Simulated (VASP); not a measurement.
# Li3Ca (I4/mmm) in VASP: single point with PBEsol

Aim: the single point of Li3Ca with PBEsol.

All numbers are computed with VASP 6.6.1; they aren't measurements. Logs are shortened: lines on timing, memory, paths and dates and some standing lists are left out, and cuts for length are marked.

### Step 1. The cell of the first run

It takes space group I4/mmm (No. 139, tetragonal). Conventional cell: a = 4.623 Å, b = 4.623 Å, c = 10.573 Å, α = 90.00°, β = 90.00°, γ = 90.00°. Within 4.3 Å of Li (site symmetry -4m2) lie 8 Li at 3.27 to 3.51 Å and 4 Ca at 3.51 Å. Within 4.3 Å of Li (site symmetry 4/mmm) lie 4 Ca at 3.27 Å and 8 Li at 3.51 Å. Within 4.3 Å of Ca (site symmetry 4/mmm) lie 12 Li at 3.27 to 3.51 Å.

### Step 2. Single point, PBEsol (strained)

INCAR reads:

```
SYSTEM = Li3Ca
ALGO     = Normal         ! electronic algorithm
EDIFF    = 1E-6           ! SCF threshold, eV
ENCUT    = 520            ! plane-wave cutoff, eV
GGA      = PS             ! functional
ISIF     = 2              ! what is computed and relaxed
ISMEAR   = 0              ! smearing method
LASPH    = .TRUE.         ! aspherical terms in the spheres
LCHARG   = .FALSE.        ! write CHGCAR
LREAL    = .FALSE.        ! projectors in reciprocal space
LWAVE    = .FALSE.        ! write WAVECAR
NBANDS   = 18             ! bands
NELM     = 100            ! most SCF steps
PREC     = Accurate       ! precision mode
SIGMA    = 0.1            ! smearing width, eV
```

KPOINTS reads:

```
k-points
0
G
  12 12 12
  0 0 0
```

POSCAR reads:

```
Li3Ca
1.0
   -2.3114047804      2.3114047804      5.2865278796
    2.3114047804     -2.3114047804      5.2865278796
    2.3114047804      2.3114047804     -5.2865278796
Li Ca
3 1
Direct
    0.7500000000      0.2500000000      0.5000000000
    0.2500000000      0.7500000000      0.5000000000
    0.5000000000      0.5000000000      0.0000000000
    0.0000000000      0.0000000000      0.0000000000
```

Potentials or basis: VASP PAW PBE potentials, release 64 (Li_sv, Ca_sv).

Started as:

```sh
> cat potpaw_PBE.64/Li_sv/POTCAR potpaw_PBE.64/Ca_sv/POTCAR > POTCAR
> mpirun -np 1 vasp_std > vasp.out
```

OUTCAR:

```text
SYSTEM = Li3Ca
   EDIFF = 1E-6
   ENCUT = 520
   GGA = PS
   ISIF = 2
   ISMEAR = 0
   LASPH = .TRUE.
   LREAL = .FALSE.
   NELM = 100
   PREC = Accurate

 ion  position               nearest neighbor table
   1  0.750  0.250  0.500-
   2  0.250  0.750  0.500-
   3  0.500  0.500  0.000-
   4  0.000  0.000  0.000-

  LATTYP: Found a body centered tetragonal cell.
 ALAT       =     4.6228095608
 C/A-ratio  =     2.2871493234

  Lattice vectors:

 A1 = (  -2.3114047804,   2.3114047804,   5.2865278796)
 A2 = (   2.3114047804,  -2.3114047804,   5.2865278796)
 A3 = (   2.3114047804,   2.3114047804,  -5.2865278796)

Analysis of symmetry for initial positions (statically):
=====================================================================
 Subroutine PRICEL returns:
 Original cell was already a primitive cell.

 Routine SETGRP: Setting up the symmetry group for a
 body centered tetragonal supercell.

 Subroutine GETGRP returns: Found 16 space group operations
 (whereof 16 operations were pure point group operations)
 out of a pool of 16 trial point group operations.

The static configuration has the point symmetry D_4h.

Analysis of symmetry for dynamics (positions and initial velocities):
=====================================================================
 Subroutine PRICEL returns:
 Original cell was already a primitive cell.

 Routine SETGRP: Setting up the symmetry group for a
 body centered tetragonal supercell.

 Subroutine GETGRP returns: Found 16 space group operations
 (whereof 16 operations were pure point group operations)
 out of a pool of 16 trial point group operations.

The dynamic configuration has the point symmetry D_4h.

 Subroutine INISYM returns: Found 16 space group operations
 (whereof 16 operations are pure point group operations),
 and found     1 'primitive' translations

----------------------------------------------------------------------------------------

                                     Primitive cell

  volume of cell :     112.9750

  direct lattice vectors                    reciprocal lattice vectors
    -2.311404780  2.311404780  5.286527880     0.000000000  0.216318667  0.094580037
     2.311404780 -2.311404780  5.286527880     0.216318667  0.000000000  0.094580037
     2.311404780  2.311404780 -5.286527880     0.216318667  0.216318667  0.000000000

  length of vectors
     6.215509725  6.215509725  6.215509725     0.236091399  0.236091399  0.305920792

  position of ions in fractional coordinates (direct lattice)
     0.750000000  0.250000000  0.500000000
     0.250000000  0.750000000  0.500000000
     0.500000000  0.500000000  0.000000000
     0.000000000  0.000000000  0.000000000

  ion indices of the primitive-cell ions
   primitive index   ion index
                 1           1
                 2           2
                 3           3
                 4           4

----------------------------------------------------------------------------------------

 KPOINTS: k-points

Automatic generation of k-mesh.
 Grid dimensions read from file:
 generate k-points for:   12   12   12

 Generating k-lattice:

  Cartesian coordinates                     Fractional coordinates (reciprocal lattice)
     0.000000000  0.018026556  0.007881670     0.083333333  0.000000000  0.000000000
     0.018026556  0.000000000  0.007881670     0.000000000  0.083333333  0.000000000
     0.018026556  0.018026556  0.000000000     0.000000000  0.000000000  0.083333333

  Length of vectors
     0.019674283  0.019674283  0.025493399

  Shift w.r.t. Gamma in fractional coordinates (k-lattice)
     0.000000000  0.000000000  0.000000000

 Subroutine IBZKPT returns following result:
 ===========================================

 Found    163 irreducible k-points:

 Following reciprocal coordinates:
            Coordinates               Weight
  0.000000  0.000000  0.000000      1.000000
  0.083333  0.000000  0.000000      8.000000
  0.166667  0.000000 -0.000000      8.000000
  0.250000  0.000000 -0.000000      8.000000
  0.333333  0.000000  0.000000      8.000000
  0.416667  0.000000 -0.000000      8.000000
[... 16 lines left out ...]
  0.500000  0.166667  0.000000     16.000000
 -0.416667  0.166667  0.000000     16.000000
 [... further k-points ...]
   k-points           NKPTS =    163   k-points in BZ     NKDIM =    163   number of bands    NBANDS=     18
   number of dos      NEDOS =    301   number of ions     NIONS =      4
   total plane-waves  NPLWV = 110592
   dimension x,y,z NGX =    48 NGY =   48 NGZ =   48
   dimension x,y,z NGXF=    96 NGYF=   96 NGZF=   96
   ions per type =               3   1
   NGX,Y,Z   is equivalent  to a cutoff of  12.84, 12.84, 12.84 a.u.
   NGXF,Y,Z  is equivalent  to a cutoff of  25.68, 25.68, 25.68 a.u.
 SYSTEM =  Li3Ca
   PREC   = accura    normal or accurate (medium, high low for compatibility)
   ISTART =      0    job   : 0-new  1-cont  2-samecut
   ICHARG =      2    charge: 1-file 2-atom 10-const
   ISPIN  =      1    spin polarized calculation?
   LNONCOLLINEAR =      F non collinear calculations
   LSORBIT =      F    spin-orbit coupling
   LASPH  =      T    aspherical Exc in radial PAW
   ENCUT  =  520.0 eV  38.22 Ry    6.18 a.u.  11.56 11.56 11.56*2*pi/ulx,y,z
   NELM   =    100;   NELMIN=  2; NELMDL= -5     # of ELM steps
   EDIFF  = 0.1E-05   stopping-criterion for ELM
   LREAL  =      F    real-space projection
   EDIFFG = 0.1E-04   stopping-criterion for IOM
   NSW    =      0    number of steps for IOM
   IBRION =     -1    ionic relax: 0-MD 1-quasi-New 2-CG
   NFREE  =      0    steps in history (QN), initial steepest desc. (CG)
   ISIF   =      2    stress and relaxation
   ISYM   =      2    0-nonsym 1-usesym 2-fastsym
   POTIM  = 0.5000    time-step for ionic-motion
   TEBEG  =    0.0;   TEEND  =   0.0 temperature during run
   PSTRESS=    0.0 pullay stress
   NELECT =      19.0000    total number of electrons
   NUPDOWN=      -1.0000    fix difference up-down
   EMIN   =  10.00;   EMAX   =-10.00  energy-range for DOS
   EFERMI =   0.00;   METHOD = LEGACY
   ISMEAR =     0;   SIGMA  =   0.10  broadening in eV -4-tet -1-fermi 0-gaus
   EFERMI_NEDOS =   21; number of points for ismear=-14 and -15
   IALGO  =     38    algorithm
   IMIX   =      4    mixing-type and parameters
     AMIX     =   0.40;   BMIX     =  1.00
     AMIX_MAG =   1.60;   BMIX_MAG =  1.00
  volume/ion in A,a.u.               =      28.24       190.60
  Fermi-wavevector in a.u.,A,eV,Ry     =   0.903646  1.707644 11.110202  0.816577
  Thomas-Fermi vector in A             =   2.026997
   LORBIT       =      0    0 simple, 1 ext, 2 COOP (PROOUT), +10 PAW based schemes
   GGA     = PS    functional components
   LHFCALC =     F    Hartree Fock is set to
   AEXX    =    0.0000 exact exchange contribution
   IVDW    =     0    specifies the selected vdW correction
   LEPSILON=     F    determine dielectric tensor
   LRPA    =     F    only Hartree local field effects (RPA)
 non-spin polarized calculation
 Gauss-broadening in eV      SIGMA  =   0.10
  energy-cutoff  :      520.00
  volume of cell :      112.98
 maximum number of plane-waves:      3067
 NGX is ok and might be reduce to    48
   NGX = 23   NGY = 23   NGZ = 23

 number of electron      19.0000000 magnetization

 Free energy of the ion-electron system (eV)
  ---------------------------------------------------
  ext. energy  EPLUGINS =         0.00000000
  ---------------------------------------------------
  free energy    TOTEN  =        -7.81504924 eV

  energy without entropy =       -7.79916585  energy(sigma->0) =       -7.80710754

 E-fermi :   0.8164     XC(G=0):  -7.0885

 val. band max:        0.8155934897   @ k =   0.3333   0.1667   0.0833
 cond. band min:       0.8200459148   @ k =  -0.0833  -0.3333   0.0833
 fundamental gap:      0.0044524251
 Fermi energy:         0.8164226518

 k-point     1 :       0.0000    0.0000    0.0000
  band No.  band energies     occupation
      1     -45.3186      2.00000
      2     -45.3130      2.00000
      3     -45.2209      2.00000
      4     -41.1828      2.00000
      5     -22.2514      2.00000
      6     -22.2355      2.00000
[... 10 lines left out ...]
     17       5.2011      0.00000
     18       5.7799      0.00000

 k-point     2 :       0.0833    0.0000    0.0000
  band No.  band energies     occupation
      1     -45.3186      2.00000
      2     -45.3132      2.00000
      3     -45.2210      2.00000
      4     -41.1828      2.00000
      5     -22.2514      2.00000
      6     -22.2363      2.00000
[... 10 lines left out ...]
     17       4.9390      0.00000
     18       5.8267      0.00000

 k-point     3 :       0.1667    0.0000   -0.0000
  band No.  band energies     occupation
      1     -45.3183      2.00000
      2     -45.3134      2.00000
      3     -45.2210      2.00000
      4     -41.1827      2.00000
      5     -22.2512      2.00000
      6     -22.2385      2.00000
[... 10 lines left out ...]
     17       4.8195      0.00000
     18       5.8159      0.00000

 k-point     4 :       0.2500    0.0000   -0.0000
  band No.  band energies     occupation
      1     -45.3178      2.00000
      2     -45.3139      2.00000
      3     -45.2210      2.00000
      4     -41.1826      2.00000
      5     -22.2510      2.00000
      6     -22.2415      2.00000
[... 375 lines left out ...]
      4     -41.1824      2.00000
      5     -22.2504      2.00000
      6     -22.2464      2.00000
[... 10 lines left out ...]
     17       5.1069      0.00000
     18       5.8231      0.00000

 k-point    23 :       0.5000    0.1667    0.0000
  band No.  band energies     occupation
      1     -45.3158      2.00000
      2     -45.3158      2.00000
      3     -45.2209      2.00000
      4     -41.1824      2.00000
      5     -22.2503      2.00000
      6     -22.2471      2.00000
[... 10 lines left out ...]
     17       5.0612      0.00000
     18       5.6804      0.00000

 k-point    24 :      -0.4167    0.1667    0.0000
  band No.  band energies     occupation
      1     -45.3164      2.00000
      2     -45.3152      2.00000
      3     -45.2209      2.00000
      4     -41.1824      2.00000
      5     -22.2504      2.00000
      6     -22.2464      2.00000
[... 10 lines left out ...]
     17       5.0450      0.00000
     18       5.5966      0.00000

 [... further k-points ...]

------------------------ aborting loop because EDIFF is reached ----------------------------------------

  FORCE on cell =-STRESS in cart. coord.  units (eV):
  Direction    XX          YY          ZZ          XY          YZ          ZX
  --------------------------------------------------------------------------------------
  -------------------------------------------------------------------------------------
  Total       -0.6292225     -0.6292225     -1.1838395      0.0000000      0.0000000      0.0000000
  in kB       -8.9234402     -8.9234402    -16.7888468      0.0000000      0.0000000      0.0000000
  external PRESSURE =     -11.5452424 kB  Pullay stress =       0.0000000 kB

 VOLUME and BASIS-vectors are now :
 -----------------------------------------------------------------------------
  energy-cutoff  :      520.00
  volume of cell :      112.98
      direct lattice vectors                 reciprocal lattice vectors
    -2.311404780  2.311404780  5.286527880     0.000000000  0.216318667  0.094580037
     2.311404780 -2.311404780  5.286527880     0.216318667  0.000000000  0.094580037
     2.311404780  2.311404780 -5.286527880     0.216318667  0.216318667  0.000000000

 POSITION                                       TOTAL-FORCE (eV/Angst)
 -----------------------------------------------------------------------------------
      0.00000      2.31140      2.64326         0.000000     -0.000000     -0.000000
      2.31140      0.00000      2.64326        -0.000000     -0.000000     -0.000000
      0.00000      0.00000      5.28653        -0.000000      0.000000      0.000000
      0.00000      0.00000      0.00000        -0.000000      0.000000      0.000000
 -----------------------------------------------------------------------------------
    total drift:                                0.000000     -0.000000      0.000000

  FREE ENERGIE OF THE ION-ELECTRON SYSTEM (eV)
  ---------------------------------------------------
  free  energy   TOTEN  =        -7.8150492359 eV

  energy  without entropy=       -7.7991658511  energy(sigma->0) =       -7.80710754
```

It took 5.2 min on 1 thread of Intel Xeon Platinum 8259CL at 2.50GHz (Skylake/Cascade Lake), shared host; peak memory 0.51 GiB.

What came out:

* Free energy: -7.8150 eV
* Band gap on the k mesh: zero (an odd number of electrons rules out a gap without spin polarisation)

Levels at points of the mesh, in eV from the Fermi level:
| k point | band 7 | band 8 | band 9 | band 10 | band 11 | band 12 | band 13 | band 14 |
| --- | --- | --- | --- | --- | --- | --- | --- | --- |
| (0.00, 0.00, 0.00) | -23.05 | -3.58 | 0.49 | 0.88 | 0.96 | 1.55 | 1.55 | 2.78 |
| (0.50, 0.00, 0.00) | -23.05 | -1.97 | -1.50 | -0.22 | 0.79 | 1.48 | 1.75 | 2.41 |
| (0.50, 0.50, 0.00) | -23.06 | -0.87 | -0.38 | 0.06 | 0.12 | 0.57 | 0.84 | 1.38 |
| (0.50, 0.50, 0.50) | -23.05 | -2.65 | -2.08 | 1.00 | 1.84 | 1.84 | 1.92 | 2.55 |

Caveat: the cell differs from its parent crystal (strained); the cutoff is under 1.25 times the usual one of these potentials, so pressure, stress and relaxed cells hold a basis-set (Pulay) error; the PAW data sets were made with another functional, which shifts forces and pressure a little.
